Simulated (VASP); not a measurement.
# MoWSe4 (P-6m2) in VASP: single point with r2SCAN

Aim: the single point of MoWSe4 with r2SCAN.

Program: VASP 6.6.1. These are calculated values, not measurements. Logs are shortened: lines on timing, memory, paths and dates and some standing lists are left out, and cuts for length are marked.

## Step 1: The cell of the first run

The structure is hexagonal, space group P-6m2 (No. 187). Conventional cell: a = 3.328 Å, b = 3.328 Å, c = 14.323 Å, α = 90.00°, β = 90.00°, γ = 120.00°. Within 3.4 Å of Mo (site symmetry -6m2) lie 6 Se at 2.55 Å and 6 Mo at 3.33 Å. Within 3.4 Å of W (site symmetry -6m2) lie 6 Se at 2.55 Å and 6 W at 3.33 Å. Within 3.4 Å of Se (site symmetry 3m) lie 3 W at 2.55 Å and 7 Se at 3.33 to 3.36 Å. Se (site symmetry 3m) has 3 Mo at 2.55 Å and 7 Se at 3.33 to 3.35 Å within 3.4 Å.

## Step 2: Single point, r2SCAN, collinear spin

The input, POSCAR:

```
MoWSe4
1.0
    3.3276276689      0.0000000000      0.0000000000
   -1.6638138344      2.8818100956      0.0000000000
    0.0000000000      0.0000000000     14.3233300000
Mo W Se
1 1 4
Direct
    0.0000000000      0.0000000000      0.5000000000
    0.3333333300      0.6666666700      0.0000000000
    0.0000000000      0.0000000000      0.1174310000
    0.3333333300      0.6666666700      0.3831830000
    0.3333333300      0.6666666700      0.6168170000
    0.0000000000      0.0000000000      0.8825690000
```

The input, INCAR.step1:

```
SYSTEM = MoWSe4
PREC = Accurate ; ENCUT = 520
ISMEAR = 0 ; SIGMA = 0.1
LREAL = .FALSE. ; LASPH = .TRUE.
NELM = 150 ; ISPIN = 2
MAGMOM = 1 0 0 0 0 0 ; LMAXMIX = 4
NBANDS = 39 ; GGA = PE
ALGO = Normal ; EDIFF = 1E-4
LWAVE = .TRUE. ; LCHARG = .FALSE.
```

The input, INCAR.step2:

```
SYSTEM = MoWSe4
PREC = Accurate ; ENCUT = 520
EDIFF = 1E-6 ; ISMEAR = 0
SIGMA = 0.1 ; LREAL = .FALSE.
LASPH = .TRUE. ; NELM = 150
ALGO = Normal ; ISIF = 2
LWAVE = .FALSE. ; LCHARG = .TRUE.
ISPIN = 2 ; MAGMOM = 1 0 0 0 0 0
LORBIT = 11 ; LMAXMIX = 4
METAGGA = R2SCAN ; LMIXTAU = .TRUE.
LELF = .TRUE. ; LVHAR = .TRUE.
NBANDS = 39 ; ISTART = 1
```

The input, KPOINTS:

```
Automatic mesh
0
G
  6 6 2
  0 0 0
```

Potentials or basis: VASP PAW PBE potentials, release 64 (Mo_sv, W_sv, Se).

Started as:

```bash
> cat potpaw_PBE.64/Mo_sv/POTCAR potpaw_PBE.64/W_sv/POTCAR potpaw_PBE.64/Se/POTCAR > POTCAR
> cp INCAR.step1 INCAR
> mpirun -np 1 vasp_std > vasp.out
> cp INCAR.step2 INCAR
> mpirun -np 1 vasp_std > vasp.out
```

OUTCAR:

```text
SYSTEM = MoWSe4
   PREC = Accurate
   ENCUT = 520
   EDIFF = 1E-6
   ISMEAR = 0
   LREAL = .FALSE.
   LASPH = .TRUE.
   NELM = 150
   ISIF = 2
   ISPIN = 2
   LORBIT = 11
   METAGGA = R2SCAN
   ISTART = 1

 ion  position               nearest neighbor table
   1  0.000  0.000  0.500-   4 2.55   5 2.55   4 2.55   5 2.55   4 2.55   5 2.55
   2  0.333  0.667  0.000-   3 2.55   6 2.55   3 2.55   6 2.55   3 2.55   6 2.55
   3  0.000  0.000  0.117-   2 2.55   2 2.55   2 2.55
   4  0.333  0.667  0.383-   1 2.55   1 2.55   1 2.55
   5  0.333  0.667  0.617-   1 2.55   1 2.55   1 2.55
   6  0.000  0.000  0.883-   2 2.55   2 2.55   2 2.55

  LATTYP: Found a hexagonal cell.
 ALAT       =     3.3276276689
 C/A-ratio  =     4.3043667817

  Lattice vectors:

 A1 = (   3.3276276689,   0.0000000000,   0.0000000000)
 A2 = (  -1.6638138344,   2.8818100956,   0.0000000000)
 A3 = (   0.0000000000,   0.0000000000,  14.3233300000)

Analysis of symmetry for initial positions (statically):
=====================================================================
 Subroutine PRICEL returns:
 Original cell was already a primitive cell.

 Routine SETGRP: Setting up the symmetry group for a
 hexagonal supercell.

 Subroutine GETGRP returns: Found 12 space group operations
 (whereof 12 operations were pure point group operations)
 out of a pool of 24 trial point group operations.

The static configuration has the point symmetry D_3h.

Analysis of symmetry for dynamics (positions and initial velocities):
=====================================================================
 Subroutine PRICEL returns:
 Original cell was already a primitive cell.

 Routine SETGRP: Setting up the symmetry group for a
 hexagonal supercell.

 Subroutine GETGRP returns: Found 12 space group operations
 (whereof 12 operations were pure point group operations)
 out of a pool of 24 trial point group operations.

The dynamic configuration has the point symmetry D_3h.

Analysis of structural, dynamic, and magnetic symmetry:
=====================================================================
 Subroutine PRICEL returns:
 Original cell was already a primitive cell.

 Routine SETGRP: Setting up the symmetry group for a
 hexagonal supercell.

 Subroutine GETGRP returns: Found 12 space group operations
 (whereof 12 operations were pure point group operations)
 out of a pool of 24 trial point group operations.

The overall configuration has the point symmetry D_3h.

 Subroutine INISYM returns: Found 12 space group operations
 (whereof 12 operations are pure point group operations),
 and found     1 'primitive' translations

----------------------------------------------------------------------------------------

                                     Primitive cell

  volume of cell :     137.3549

  direct lattice vectors                    reciprocal lattice vectors
     3.327627669  0.000000000  0.000000000     0.300514390  0.173502064  0.000000000
    -1.663813834  2.881810096  0.000000000     0.000000000  0.347004128  0.000000000
     0.000000000  0.000000000 14.323330000     0.000000000  0.000000000  0.069816167

  length of vectors
     3.327627669  3.327627669 14.323330000     0.347004128  0.347004128  0.069816167

  position of ions in fractional coordinates (direct lattice)
     0.000000000  0.000000000  0.500000000
     0.333333330  0.666666670  0.000000000
     0.000000000  0.000000000  0.117431000
     0.333333330  0.666666670  0.383183000
     0.333333330  0.666666670  0.616817000
     0.000000000  0.000000000  0.882569000

  ion indices of the primitive-cell ions
   primitive index   ion index
                 1           1
                 2           2
                 3           3
                 4           4
                 5           5
                 6           6

----------------------------------------------------------------------------------------

 KPOINTS: Automatic mesh
[... 32 lines left out ...]
  0.000000  0.000000  0.500000      1.000000
  0.166667  0.000000  0.500000      6.000000
  0.333333  0.000000  0.500000      6.000000
  0.500000  0.000000  0.500000      3.000000
  0.166667  0.166667  0.500000      6.000000
  0.333333  0.166667  0.500000     12.000000
  0.333333  0.333333  0.500000      2.000000
   k-points           NKPTS =     14   k-points in BZ     NKDIM =     14   number of bands    NBANDS=     39
   number of dos      NEDOS =    301   number of ions     NIONS =      6
   total plane-waves  NPLWV =  84672
   dimension x,y,z NGX =    28 NGY =   28 NGZ =  108
   dimension x,y,z NGXF=    56 NGYF=   56 NGZF=  216
   ions per type =               1   1   4
   NGX,Y,Z   is equivalent  to a cutoff of  13.99, 13.99, 12.54 a.u.
   NGXF,Y,Z  is equivalent  to a cutoff of  27.98, 27.98, 25.07 a.u.
 SYSTEM =  MoWSe4
   PREC   = accura    normal or accurate (medium, high low for compatibility)
   ISTART =      1    job   : 0-new  1-cont  2-samecut
   ICHARG =      0    charge: 1-file 2-atom 10-const
   ISPIN  =      2    spin polarized calculation?
   LNONCOLLINEAR =      F non collinear calculations
   LSORBIT =      F    spin-orbit coupling
   LASPH  =      T    aspherical Exc in radial PAW
   ENCUT  =  520.0 eV  38.22 Ry    6.18 a.u.   6.19  6.19 26.63*2*pi/ulx,y,z
   NELM   =    150;   NELMIN=  2; NELMDL=  0     # of ELM steps
   EDIFF  = 0.1E-05   stopping-criterion for ELM
   LREAL  =      F    real-space projection
   EDIFFG = 0.1E-04   stopping-criterion for IOM
   NSW    =      0    number of steps for IOM
   IBRION =     -1    ionic relax: 0-MD 1-quasi-New 2-CG
   NFREE  =      0    steps in history (QN), initial steepest desc. (CG)
   ISIF   =      2    stress and relaxation
   ISYM   =      2    0-nonsym 1-usesym 2-fastsym
   POTIM  = 0.5000    time-step for ionic-motion
   TEBEG  =    0.0;   TEEND  =   0.0 temperature during run
   PSTRESS=    0.0 pullay stress
   NELECT =      52.0000    total number of electrons
   NUPDOWN=      -1.0000    fix difference up-down
   EMIN   =  10.00;   EMAX   =-10.00  energy-range for DOS
   EFERMI =   0.00;   METHOD = LEGACY
   ISMEAR =     0;   SIGMA  =   0.10  broadening in eV -4-tet -1-fermi 0-gaus
   EFERMI_NEDOS =   21; number of points for ismear=-14 and -15
   IALGO  =     38    algorithm
   IMIX   =      4    mixing-type and parameters
     AMIX     =   0.40;   BMIX     =  1.00
     AMIX_MAG =   1.60;   BMIX_MAG =  1.00
  volume/ion in A,a.u.               =      22.89       154.49
  Fermi-wavevector in a.u.,A,eV,Ry     =   1.184299  2.238000 19.083034  1.402563
  Thomas-Fermi vector in A             =   2.320516
   LORBIT       =     11    0 simple, 1 ext, 2 COOP (PROOUT), +10 PAW based schemes
   METAGGA = R2SCAN    functional components
   LHFCALC =     F    Hartree Fock is set to
   AEXX    =    0.0000 exact exchange contribution
   IVDW    =     0    specifies the selected vdW correction
   LEPSILON=     F    determine dielectric tensor
   LRPA    =     F    only Hartree local field effects (RPA)
 spin polarized calculation
 Gauss-broadening in eV      SIGMA  =   0.10
  energy-cutoff  :      520.00
  volume of cell :      137.35
 maximum number of plane-waves:      3725
 NGX is ok and might be reduce to    28
   NGX = 13   NGY = 13   NGZ = 53

 number of electron      52.0000000 magnetization      -0.0000000

 Free energy of the ion-electron system (eV)
  ---------------------------------------------------
  ext. energy  EPLUGINS =         0.00000000
  ---------------------------------------------------
  free energy    TOTEN  =      -138.71602640 eV

  energy without entropy =     -138.71602640  energy(sigma->0) =     -138.71602640

 E-fermi :   5.2122     XC(G=0): -10.5066

 val. band max:        4.6195203170   @ k =   0.3333   0.3333   0.0000
 cond. band min:       5.9151725129   @ k =   0.3333   0.3333   0.0000
 fundamental gap:      1.2956521959
 Fermi energy:         5.2121619842

 spin component 1

 k-point     1 :       0.0000    0.0000    0.0000
  band No.  band energies     occupation
      1     -71.4436      1.00000
      2     -58.4260      1.00000
      3     -35.0062      1.00000
      4     -34.9049      1.00000
      5     -34.9049      1.00000
      6     -31.8333      1.00000
[... 563 lines left out ...]
     37      11.2480      0.00000
     38      11.8212      0.00000
 Fermi energy:         5.2121619842

 spin component 2

 k-point     1 :       0.0000    0.0000    0.0000
  band No.  band energies     occupation
      1     -71.4436      1.00000
      2     -58.4260      1.00000
      3     -35.0062      1.00000
      4     -34.9049      1.00000
      5     -34.9049      1.00000
      6     -31.8333      1.00000
[... 563 lines left out ...]
     37      11.2480      0.00000
     38      11.8212      0.00000
 [bands above 38 left out]

------------------------ aborting loop because EDIFF is reached ----------------------------------------

  FORCE on cell =-STRESS in cart. coord.  units (eV):
  Direction    XX          YY          ZZ          XY          YZ          ZX
  --------------------------------------------------------------------------------------
  -------------------------------------------------------------------------------------
  Total       -1.3056757     -1.3056757     -2.7182830     -0.0000000      0.0000000      0.0000000
  in kB      -15.2300667    -15.2300667    -31.7074387     -0.0000000      0.0000000      0.0000000
  external PRESSURE =     -20.7225241 kB  Pullay stress =       0.0000000 kB

 VOLUME and BASIS-vectors are now :
 -----------------------------------------------------------------------------
  energy-cutoff  :      520.00
  volume of cell :      137.35
      direct lattice vectors                 reciprocal lattice vectors
     3.327627669  0.000000000  0.000000000     0.300514390  0.173502064  0.000000000
    -1.663813834  2.881810096  0.000000000     0.000000000  0.347004128  0.000000000
     0.000000000  0.000000000 14.323330000     0.000000000  0.000000000  0.069816167

 POSITION                                       TOTAL-FORCE (eV/Angst)
 -----------------------------------------------------------------------------------
      0.00000      0.00000      7.16167        -0.000000      0.000000      0.000000
     -0.00000      1.92121      0.00000         0.000000      0.000000      0.000000
      0.00000      0.00000      1.68200        -0.000000     -0.000000     -0.370680
     -0.00000      1.92121      5.48846        -0.000000      0.000000      0.304316
     -0.00000      1.92121      8.83487        -0.000000      0.000000     -0.304316
      0.00000      0.00000     12.64133        -0.000000     -0.000000      0.370680
 -----------------------------------------------------------------------------------
    total drift:                                0.000030     -0.000017     -0.000000

  FREE ENERGIE OF THE ION-ELECTRON SYSTEM (eV)
  ---------------------------------------------------
  free  energy   TOTEN  =      -138.7160264038 eV

  energy  without entropy=     -138.7160264038  energy(sigma->0) =     -138.71602640

 total charge

# of ion       s       p       d       tot
------------------------------------------
    1        2.260   6.177   3.870  12.307
    2        2.297   6.268   3.318  11.883
    3        1.473   2.386   0.066   3.924
    4        1.477   2.366   0.060   3.902
    5        1.477   2.366   0.060   3.902
    6        1.473   2.386   0.066   3.924
--------------------------------------------------
tot         10.455  21.949   7.439  39.843

 magnetization (x)

# of ion       s       p       d       tot
------------------------------------------
    1        0.000   0.000  -0.000  -0.000
    2       -0.000  -0.000   0.000   0.000
    3       -0.000   0.000   0.000  -0.000
    4       -0.000  -0.000   0.000  -0.000
    5       -0.000  -0.000   0.000  -0.000
    6       -0.000   0.000   0.000  -0.000
--------------------------------------------------
tot         -0.000  -0.000  -0.000  -0.000
```

It took 9.4 min on 1 thread of Intel Xeon Platinum 8259CL at 2.50GHz (Skylake/Cascade Lake), shared host; peak memory 0.44 GiB.

Results:

| Item | Value |
| --- | --- |
| Free energy | -138.7160 eV |
| Pressure | -2.1 GPa |
| Largest force | 0.371 eV/Å |
| Band gap on the k mesh | 1.30 eV |
| Net moment | 0.00 μB per cell |
| Valence electrons inside the program's atomic spheres | Mo 12.31; W 11.88; Se 3.92, 3.90 (each value once) |

Forces on the atoms (eV/Å):
```
Mo   0.000  0.000  0.000
W    0.000  0.000  0.000
Se   0.000  0.000 -0.371
Se   0.000  0.000  0.304
Se   0.000  0.000 -0.304
Se   0.000  0.000  0.371
```

Stress tensor (GPa, compression positive):
```
-1.52  0.00  0.00
 0.00 -1.52  0.00
 0.00  0.00 -3.17
```

Caveat: the PAW data sets were made with another functional, which shifts forces and pressure a little; spin-orbit coupling is left out, which moves the levels of the heavy elements.
